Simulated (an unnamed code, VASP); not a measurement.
**BaS in two plane-wave programs**

One calculation is typed for both programs; each brings its own data sets. How far apart do they land? The cell is taken from a series of runs on this material, whose earlier steps may have relaxed, scaled, displaced or heated it; both programs get it as it stands.

Method: plane waves, with VASP 6.6.1 beside it; PBE, in the unnamed code.

### Step 1. Starting point

It takes space group Fm-3m (No. 225, cubic). Conventional cell: a = 6.426 Å, b = 6.426 Å, c = 6.426 Å, α = 90.00°, β = 90.00°, γ = 90.00°. Nearest to Ba lie 6 S at 3.21 Å. Nearest to S lie 6 Ba at 3.21 Å. Farther neighbours and most contacts between anions are not listed.

As a file:

```cif
data_structure
_symmetry_space_group_name_H-M 'P 1'
_symmetry_Int_Tables_number 1
_cell_length_a 4.5436
_cell_length_b 4.5436
_cell_length_c 4.5436
_cell_angle_alpha 60.000
_cell_angle_beta 60.000
_cell_angle_gamma 60.000
_cell_volume 66.33
loop_
_atom_site_label
_atom_site_type_symbol
_atom_site_fract_x
_atom_site_fract_y
_atom_site_fract_z
_atom_site_occupancy
Ba1 Ba 0.00000 0.00000 0.00000 1
S2 S 0.50000 0.50000 0.50000 1
```

### Step 2. VASP: zone-centre phonons, PBE

Second derivatives magnify differences that forces hide, and they need a tight electronic threshold.

Lines of VASP's logs that name or quote its potential files are left out.

INCAR reads:

```
SYSTEM = BaS
PREC = Accurate
ENCUT = 500
EDIFF = 1E-08
NELM = 120
ISMEAR = 0
SIGMA = 0.01
LREAL = .FALSE.
ALGO = Normal
GGA = PE
NBANDS = 14
LORBIT = 11
LWAVE = .FALSE.
LCHARG = .FALSE.
ISIF = 2
IBRION = 8
LEPSILON = .TRUE.
LASPH = .TRUE.
GGA_COMPAT = .FALSE.
EFERMI = MIDGAP
KPAR = 2
```

POSCAR reads:

```
BaS
1.0
   -3.2128131230      0.0000000000      3.2128131230
    0.0000000000      3.2128131230      3.2128131230
   -3.2128131230      3.2128131230      0.0000000000
Ba S
1 1
Direct
    0.0000000000      0.0000000000      0.0000000000
    0.5000000000      0.5000000000      0.5000000000
```

KPOINTS reads:

```
Automatic mesh
0
Gamma
6 6 6
0 0 0
```

The projector-augmented-wave data sets are Ba_sv and S (PBE family, release 64).

The run is started by

```sh
> mpirun -np 2 vasp_std
```

Numbers of over 12 decimals in the logs are rounded to 6 here.

The log of the run:

```text
[banner, memory and clock lines left out]
running    2 mpi-ranks, on    1 nodes
 distrk:  each k-point on    1 cores,    2 groups
 distr:  one band on    1 cores,    1 groups

 POSCAR found type information on POSCAR BaS
 POSCAR found :  2 types and       2 ions
 LDA part: xc-table for (Slater+PW92), standard interpolation
 POSCAR, INCAR and KPOINTS ok, starting setup
 FFT: planning ... GRIDC
 FFT: planning ... GRID_SOFT
 FFT: planning ... GRID
 WAVECAR not read
 entering main loop
       N       E                     dE             d eps       ncg     rms          rms(c)
DAV:   1     0.809421936720E+02    0.80942E+02   -0.66219E+03   448   0.948E+02
DAV:   2    -0.586722582181E+01   -0.86809E+02   -0.79534E+02   608   0.176E+02
DAV:   3    -0.105705435007E+02   -0.47033E+01   -0.46682E+01   606   0.425E+01
DAV:   4    -0.106775704935E+02   -0.10703E+00   -0.10700E+00   614   0.616E+00
DAV:   5    -0.106794585253E+02   -0.18880E-02   -0.18877E-02   598   0.677E-01    0.470E+00
DAV:   6    -0.101727308358E+02    0.50673E+00   -0.82092E-01   532   0.533E+00    0.324E+00
DAV:   7    -0.101766210937E+02   -0.38903E-02   -0.22120E-01   608   0.259E+00    0.210E+00
DAV:   8    -0.101896333179E+02   -0.13012E-01   -0.25289E-02   502   0.113E+00    0.236E-01
DAV:   9    -0.101909749534E+02   -0.13416E-02   -0.42953E-03   556   0.501E-01    0.164E-01
DAV:  10    -0.101918590168E+02   -0.88406E-03   -0.98168E-04   484   0.214E-01    0.461E-02
DAV:  11    -0.101919765649E+02   -0.11755E-03   -0.15390E-04   538   0.784E-02    0.182E-02
DAV:  12    -0.101919809241E+02   -0.43591E-05   -0.88062E-06   550   0.194E-02    0.502E-03
DAV:  13    -0.101919805867E+02    0.33733E-06   -0.10470E-06   546   0.610E-03    0.161E-03
DAV:  14    -0.101919806432E+02   -0.56506E-07   -0.73946E-08   544   0.204E-03    0.443E-04
DAV:  15    -0.101919806520E+02   -0.87898E-08   -0.27047E-09   416   0.391E-04
   1 F= -.10191981E+02 E0= -.10191981E+02  d E =0.000000E+00
 Linear response reoptimize wavefunctions to high precision
DAV:   1    -0.101919806497E+02    0.22967E-08   -0.10189E-09   384   0.214E-04
DAV:   2    -0.101919806497E+02   -0.34106E-11   -0.14199E-10   308   0.736E-05
 Linear response G [H, r] |phi>, progress :
  Direction:   1
       N       E                     dE             d eps       ncg     rms
RMM:   1    -0.502990397393E+02   -0.50299E+02    0.41977E+02  1001   0.867E+01
RMM:   2    -0.550245025283E+02   -0.47255E+01   -0.87100E+00   821   0.146E+01
RMM:   3    -0.552928496483E+02   -0.26835E+00   -0.14272E+00   933   0.412E+00
RMM:   4    -0.553150313158E+02   -0.22182E-01   -0.90297E-02   966   0.947E-01
RMM:   5    -0.553170826700E+02   -0.20514E-02   -0.58088E-03   970   0.252E-01
RMM:   6    -0.553172961538E+02   -0.21348E-03   -0.16586E-03   997   0.727E-02
RMM:   7    -0.553173282764E+02   -0.32123E-04   -0.28247E-03   994   0.249E-02
RMM:   8    -0.553173311208E+02   -0.28444E-05    0.16683E-03   965   0.853E-03
RMM:   9    -0.553173319953E+02   -0.87445E-06   -0.62632E-04   948   0.328E-03
RMM:  10    -0.553173321042E+02   -0.10897E-06    0.24813E-04   910   0.177E-03
RMM:  11    -0.553173321711E+02   -0.66824E-07   -0.18735E-04   856   0.131E-03
RMM:  12    -0.553173321000E+02    0.71024E-07   -0.15380E-05   739   0.115E-03
RMM:  13    -0.553173320543E+02    0.45780E-07   -0.72241E-05   605   0.111E-03
RMM:  14    -0.553173320712E+02   -0.16903E-07   -0.13142E-05   544   0.110E-03
RMM:  15    -0.553173319593E+02    0.11185E-06    0.28626E-05   502   0.110E-03
 Linear response G [H, r] |phi>, progress :
  Direction:   2
       N       E                     dE             d eps       ncg     rms
RMM:   1    -0.581541140411E+02   -0.58154E+02    0.34260E+02  1007   0.851E+01
RMM:   2    -0.625862983303E+02   -0.44322E+01   -0.10947E+01   826   0.149E+01
RMM:   3    -0.629293110011E+02   -0.34301E+00   -0.19893E+00   926   0.435E+00
RMM:   4    -0.629568088648E+02   -0.27498E-01   -0.13108E-01   957   0.102E+00
RMM:   5    -0.629590394252E+02   -0.22306E-02   -0.73898E-03   966   0.269E-01
RMM:   6    -0.629593224142E+02   -0.28299E-03   -0.12778E-03   988   0.767E-02
RMM:   7    -0.629593400387E+02   -0.17624E-04   -0.23842E-03   989   0.262E-02
RMM:   8    -0.629593438279E+02   -0.37892E-05   -0.25638E-03   954   0.890E-03
RMM:   9    -0.629593445981E+02   -0.77021E-06   -0.12937E-03   928   0.364E-03
RMM:  10    -0.629593447033E+02   -0.10525E-06   -0.70804E-04   890   0.180E-03
RMM:  11    -0.629593446152E+02    0.88143E-07   -0.62168E-04   850   0.124E-03
RMM:  12    -0.629593444825E+02    0.13268E-06   -0.64309E-04   700   0.106E-03
RMM:  13    -0.629593442512E+02    0.23128E-06   -0.14712E-03   598   0.992E-04
RMM:  14    -0.629593438822E+02    0.36909E-06   -0.38550E-04   515   0.961E-04
RMM:  15    -0.629593443756E+02   -0.49345E-06   -0.63087E-04   478   0.956E-04
RMM:  16    -0.629593444348E+02   -0.59167E-07   -0.42667E-04   463   0.955E-04
 Linear response G [H, r] |phi>, progress :
  Direction:   3
[...]
RMM:  13    -0.970535672709E+00   -0.76849E-11    0.44676E-07   398   0.889E-05
RMM:  14    -0.970535672758E+00   -0.49092E-10    0.38358E-07   366   0.889E-05
 change of polarisation eV/A/(eV/A) component  2 :    -0.249     1.941     0.073
 dielectric tensor                  component  2 :    -0.681     6.296     0.198
[...]
Linear response to external field, progress :
  Direction:   2
       N       E                     dE             d eps       ncg     rms          rms(c)
RMM:   1    -0.763883387238E+00   -0.76388E+00   -0.31115E+00  1830   0.361E+00
RMM:   2    -0.787793965699E+00   -0.23911E-01   -0.77412E-02  1685   0.833E-01    0.162E+00
RMM:   3    -0.729344145623E+00    0.58450E-01   -0.11563E-01  1514   0.143E+00    0.831E-01
RMM:   4    -0.760026106325E+00   -0.30682E-01   -0.63780E-02  1502   0.114E+00    0.290E-01
RMM:   5    -0.794307162828E+00   -0.34281E-01   -0.33840E-03  1475   0.397E-01    0.546E-02
RMM:   6    -0.797494855748E+00   -0.31877E-02   -0.43793E-04  1678   0.919E-02    0.251E-02
RMM:   7    -0.798663902867E+00   -0.11690E-02   -0.90877E-05  1650   0.344E-02    0.712E-03
RMM:   8    -0.799214156282E+00   -0.55025E-03   -0.44564E-05  1667   0.146E-02    0.129E-03
RMM:   9    -0.799240913199E+00   -0.26757E-04   -0.38799E-05  1737   0.508E-03    0.831E-04
RMM:  10    -0.799262845350E+00   -0.21932E-04   -0.14329E-05  1833   0.188E-03    0.207E-04
RMM:  11    -0.799258338609E+00    0.45067E-05   -0.12973E-05  1755   0.667E-04    0.110E-04
RMM:  12    -0.799257840358E+00    0.49825E-06   -0.30617E-06  1738   0.270E-04    0.327E-05
RMM:  13    -0.799258574040E+00   -0.73368E-06   -0.97247E-07  1370   0.133E-04    0.137E-05
RMM:  14    -0.799258623751E+00   -0.49711E-07   -0.44275E-07   967   0.927E-05    0.547E-06
 change of polarisation eV/A/(eV/A) component  2 :    -0.177     1.420     0.044
 dielectric tensor                  component  2 :    -0.482     4.874     0.121
 Linear response to external field, progress :
  Direction:   3
       N       E                     dE             d eps       ncg     rms          rms(c)
RMM:   1    -0.764581535586E+00   -0.76458E+00   -0.31185E+00  1829   0.362E+00
RMM:   2    -0.787814637772E+00   -0.23233E-01   -0.77215E-02  1687   0.835E-01    0.162E+00
RMM:   3    -0.729384511887E+00    0.58430E-01   -0.11579E-01  1510   0.143E+00    0.830E-01
RMM:   4    -0.759989937907E+00   -0.30605E-01   -0.63342E-02  1492   0.114E+00    0.289E-01
RMM:   5    -0.794317357573E+00   -0.34327E-01   -0.33193E-03  1473   0.394E-01    0.539E-02
RMM:   6    -0.797537155220E+00   -0.32198E-02   -0.39977E-04  1675   0.896E-02    0.237E-02
RMM:   7    -0.798704937854E+00   -0.11678E-02   -0.68465E-05  1662   0.322E-02    0.649E-03
RMM:   8    -0.799212928684E+00   -0.50799E-03   -0.40037E-05  1669   0.135E-02    0.120E-03
RMM:   9    -0.799250606558E+00   -0.37678E-04   -0.25021E-05  1719   0.501E-03    0.832E-04
RMM:  10    -0.799262010320E+00   -0.11404E-04   -0.90723E-06  1868   0.173E-03    0.197E-04
RMM:  11    -0.799261852708E+00    0.15761E-06   -0.12281E-05  1760   0.614E-04    0.119E-04
RMM:  12    -0.799258510358E+00    0.33423E-05   -0.33595E-06  1711   0.298E-04    0.177E-05
RMM:  13    -0.799258747856E+00   -0.23750E-06   -0.93158E-07  1373   0.137E-04    0.137E-05
RMM:  14    -0.799258833448E+00   -0.85592E-07   -0.94136E-07   919   0.102E-04    0.392E-06
 change of polarisation eV/A/(eV/A) component  3 :    -0.094     0.004     1.420
 dielectric tensor                  component  3 :    -0.256     0.010     4.874
 Linear response DOF=           2
 Linear response progress:
  Degree of freedom:   1/  2
       N       E                     dE             d eps       ncg     rms          rms(c)
RMM:   1    -0.193459328070E+00   -0.19346E+00    0.18946E-01  1451   0.269E+00
RMM:   2    -0.200970968332E+00   -0.75116E-02   -0.25346E-02  1511   0.636E-01    0.858E-02
RMM:   3    -0.201796120531E+00   -0.82515E-03   -0.14997E-03  1697   0.173E-01    0.611E-02
RMM:   4    -0.202276257055E+00   -0.48014E-03   -0.15941E-04  1577   0.794E-02    0.156E-02
RMM:   5    -0.202437394213E+00   -0.16114E-03   -0.11389E-05  1703   0.188E-02    0.753E-03
RMM:   6    -0.202571481675E+00   -0.13409E-03   -0.16459E-06  1566   0.103E-02    0.129E-03
RMM:   7    -0.202561986550E+00    0.94951E-05   -0.26377E-07  1761   0.196E-03    0.551E-04
RMM:   8    -0.202568796186E+00   -0.68096E-05    0.18510E-07  1703   0.104E-03    0.156E-04
RMM:   9    -0.202569124644E+00   -0.32846E-06   -0.61257E-08  1756   0.317E-04    0.593E-05
RMM:  10    -0.202569281648E+00   -0.15700E-06    0.32038E-08  1836   0.116E-04    0.191E-05
RMM:  11    -0.202569419095E+00   -0.13745E-06   -0.38119E-09  1833   0.591E-05    0.424E-06
RMM:  12    -0.202569422863E+00   -0.37680E-08   -0.61108E-09  1767   0.422E-05    0.177E-06
 first order change of Fermi-energy   0.32880E-03
 force on displaced ion       1 direction 1 :  -1.931   0.000   0.000
 Born effective charge ion    1 direction 1 :   2.617   0.000   0.000
 Linear response progress:
  Degree of freedom:   2/  2
       N       E                     dE             d eps       ncg     rms          rms(c)
RMM:   1    -0.112784699388E+00   -0.11278E+00    0.40985E-03  1884   0.167E+00
RMM:   2    -0.110932142873E+00    0.18526E-02   -0.31530E-03  1397   0.279E-01    0.845E-02
RMM:   3    -0.111513266979E+00   -0.58112E-03   -0.40550E-04  1351   0.834E-02    0.401E-02
RMM:   4    -0.112152519276E+00   -0.63925E-03   -0.20943E-04  1390   0.579E-02    0.178E-02
RMM:   5    -0.112206850420E+00   -0.54331E-04   -0.24494E-05  1513   0.255E-02    0.820E-03
RMM:   6    -0.112213099689E+00   -0.62493E-05   -0.27851E-06  1697   0.479E-03    0.639E-03
RMM:   7    -0.112222985902E+00   -0.98862E-05    0.28517E-06  1561   0.289E-03    0.324E-03
RMM:   8    -0.112224980625E+00   -0.19947E-05    0.10169E-05  1573   0.144E-03    0.111E-03
RMM:   9    -0.112226725396E+00   -0.17448E-05    0.45503E-06  1634   0.508E-04    0.333E-04
RMM:  10    -0.112226566194E+00    0.15920E-06    0.60054E-06  1742   0.200E-04    0.156E-04
RMM:  11    -0.112226493013E+00    0.73181E-07   -0.19006E-07  1756   0.772E-05    0.688E-05
RMM:  12    -0.112226587308E+00   -0.94295E-07    0.15830E-07  1674   0.635E-05    0.903E-06
RMM:  13    -0.112226574434E+00    0.12874E-07    0.41094E-07  1722   0.418E-05    0.535E-06
RMM:  14    -0.112226571403E+00    0.30309E-08    0.12845E-07  1567   0.377E-05    0.554E-07
RMM:  15    -0.112226571816E+00   -0.41261E-09    0.11592E-07  1168   0.363E-05    0.295E-07
RMM:  16    -0.112226572221E+00   -0.40503E-09    0.12880E-07   952   0.362E-05    0.786E-08
 first order change of Fermi-energy  -0.82769E-03
 force on displaced ion       2 direction 1 :  -1.935   0.000   0.000
 Born effective charge ion    2 direction 1 :  -2.624   0.000   0.000
 Born effective charges drift removed
 Linear response finished
```

Hardware: 2 MPI ranks of Intel Xeon Platinum 8375C at 2.90GHz (Ice Lake), shared host.

OUTCAR, selected parts (step 2):

```text
ion  position               nearest neighbor table
   1  0.000  0.000  0.000-   2 3.21   2 3.21   2 3.21   2 3.21   2 3.21   2 3.21
   2  0.500  0.500  0.500-   1 3.21   1 3.21   1 3.21   1 3.21   1 3.21   1 3.21

  LATTYP: Found a face centered cubic cell.
 ALAT       =     6.4256262460

 Subroutine GETGRP returns: Found 48 space group operations
 (whereof 48 operations were pure point group operations)

The static configuration has the point symmetry O_h .

 Found     16 irreducible k-points:

   k-points           NKPTS =     16   k-points in BZ     NKDIM =     16   number of bands    NBANDS=     14

   dimension x,y,z NGX =    36 NGY =   36 NGZ =   36
   dimension x,y,z NGXF=    72 NGYF=   72 NGZF=   72

   ENCUT  =  500.0 eV  36.75 Ry    6.06 a.u.   8.28  8.28  8.28*2*pi/ulx,y,z

   NELECT =      16.0000    total number of electrons

 k-points in reciprocal lattice and weights: Automatic mesh
   0.00000000  0.00000000  0.00000000       0.005
   0.16666667  0.00000000  0.00000000       0.037
   0.33333333  0.00000000  0.00000000       0.037
   0.50000000  0.00000000  0.00000000       0.019
   0.16666667  0.16666667  0.00000000       0.028
   0.33333333  0.16666667  0.00000000       0.111
   0.50000000  0.16666667  0.00000000       0.111
  -0.33333333  0.16666667  0.00000000       0.111
  -0.16666667  0.16666667  0.00000000       0.056
[...]
-0.33333333  0.33333333  0.16666667       0.111
  -0.33333333  0.50000000  0.16666667       0.056

 average (electrostatic) potential at core
       1 -36.8866       2 -87.7716

  Total        0.2519567      0.2519567      0.2519567      0.0000000      0.0000000     -0.0000000
  in kB        6.0862541      6.0862541      6.0862541      0.0000000      0.0000000     -0.0000000
  external PRESSURE =       6.0862541 kB  Pullay stress =       0.0000000 kB

  energy-cutoff  :      500.00
  volume of cell :       66.33
      direct lattice vectors                 reciprocal lattice vectors
    -3.212813123  0.000000000  3.212813123    -0.155626854 -0.155626854  0.155626854
     0.000000000  3.212813123  3.212813123     0.155626854  0.155626854  0.155626854
    -3.212813123  3.212813123  0.000000000    -0.155626854  0.155626854 -0.155626854

 POSITION                                       TOTAL-FORCE (eV/Angst)
 -----------------------------------------------------------------------------------
      0.00000      0.00000      0.00000        -0.000000      0.000000     -0.000000
     -3.21281      3.21281      3.21281         0.000000     -0.000000      0.000000
 -----------------------------------------------------------------------------------
    total drift:                               -0.000000      0.000000      0.000000

 MACROSCOPIC STATIC DIELECTRIC TENSOR (including local field effects in DFT)
 ------------------------------------------------------
           4.874227    -0.000000     0.000000
          -0.000000     4.874227     0.000000
           0.000000    -0.000000     4.874227
 ------------------------------------------------------

 PIEZOELECTRIC TENSOR (including local field effects)  for field in x, y, z        (C/m^2)
          XX          YY          ZZ          XY          YZ          ZX
  --------------------------------------------------------------------------------
  x     0.00000     0.00000     0.00000     0.00000     0.00000     0.00000
  y     0.00000     0.00000     0.00000     0.00000     0.00000     0.00000
  z     0.00000     0.00000     0.00000     0.00000     0.00000     0.00000

 BORN EFFECTIVE CHARGES (including local field effects) (in |e|, cummulative output)
 ---------------------------------------------------------------------------------
 ion    1
    1     2.62059    -0.00000     0.00000
    2     0.00000     2.62059     0.00000
    3     0.00000     0.00000     2.62059
 ion    2
    1    -2.62059     0.00000     0.00000
    2    -0.00000    -2.62059     0.00000
    3     0.00000     0.00000    -2.62059

 Eigenvectors and eigenvalues of the dynamical matrix
 ----------------------------------------------------

   1 f  =    4.264132 THz    26.792330 2PiTHz  142.236123 cm-1    17.635024 meV
             X         Y         Z           dx          dy          dz
      0.000000  0.000000  0.000000    -0.434690   -0.000000    0.000000
     -3.212813  3.212813  3.212813     0.900580   -0.000000    0.000000

   2 f  =    4.264132 THz    26.792330 2PiTHz  142.236123 cm-1    17.635024 meV
             X         Y         Z           dx          dy          dz
      0.000000  0.000000  0.000000     0.000000    0.434690   -0.000000
     -3.212813  3.212813  3.212813    -0.000000   -0.900580   -0.000000

   3 f  =    4.264132 THz    26.792330 2PiTHz  142.236123 cm-1    17.635024 meV
             X         Y         Z           dx          dy          dz
      0.000000  0.000000  0.000000     0.000000    0.000000   -0.434690
     -3.212813  3.212813  3.212813     0.000000    0.000000    0.900580

   4 f/i=    0.001871 THz     0.011757 2PiTHz    0.062416 cm-1     0.007739 meV
             X         Y         Z           dx          dy          dz
      0.000000  0.000000  0.000000    -0.310102    0.000000   -0.845506
     -3.212813  3.212813  3.212813    -0.149679    0.000000   -0.408108

   5 f/i=    0.001871 THz     0.011757 2PiTHz    0.062416 cm-1     0.007739 meV
             X         Y         Z           dx          dy          dz
      0.000000  0.000000  0.000000    -0.000000   -0.900580    0.000000
     -3.212813  3.212813  3.212813    -0.000000   -0.434690    0.000000

   6 f/i=    0.001871 THz     0.011757 2PiTHz    0.062416 cm-1     0.007739 meV
             X         Y         Z           dx          dy          dz
      0.000000  0.000000  0.000000    -0.845506    0.000000    0.310102
     -3.212813  3.212813  3.212813    -0.408108    0.000000    0.149679

 MACROSCOPIC STATIC DIELECTRIC TENSOR IONIC CONTRIBUTION
 ------------------------------------------------------
           9.694243     0.000000     0.000000
           0.000000     9.694243     0.000000
           0.000000     0.000000     9.694243
 ------------------------------------------------------

 ELASTIC MODULI CONTR FROM IONIC RELAXATION (kBar)
 Direction    XX          YY          ZZ          XY          YZ          ZX
 --------------------------------------------------------------------------------
 XX           0.0000      0.0000      0.0000      0.0000      0.0000      0.0000
 YY           0.0000      0.0000      0.0000      0.0000      0.0000      0.0000
 ZZ           0.0000      0.0000      0.0000      0.0000      0.0000      0.0000
 XY           0.0000      0.0000      0.0000      0.0000      0.0000      0.0000
 YZ           0.0000      0.0000      0.0000      0.0000      0.0000      0.0000
 ZX           0.0000      0.0000      0.0000      0.0000      0.0000      0.0000
 --------------------------------------------------------------------------------

 PIEZOELECTRIC TENSOR IONIC CONTR  for field in x, y, z        (C/m^2)
          XX          YY          ZZ          XY          YZ          ZX
  --------------------------------------------------------------------------------
  x     0.00000     0.00000     0.00000     0.00000     0.00000     0.00000
  y     0.00000     0.00000     0.00000     0.00000     0.00000     0.00000
  z     0.00000     0.00000     0.00000     0.00000     0.00000     0.00000
```

The dielectric response converges more slowly with the mesh than energies do, so tensor and charges may still move on a finer one. Harder data sets than Ba_sv exist (the GW ones), and pressures, volumes and forces can shift noticeably with them.

(Continued in part 2 of 2.)

[Lines on the potential files, build, host, timing and source positions are cut from VASP's logs without a mark.]

[Logs are printed without paths, hosts, clocks, repeated set-up lines and the standing remarks that a program may print on its own settings, such as how far it seeks lower states.]

[Hosts, paths, dates, database ids (printed as entryN), source tags and the programs' standing remarks are cut or masked in the printed files.]

[VASP runs that did not converge can be left out without a line of their own.]
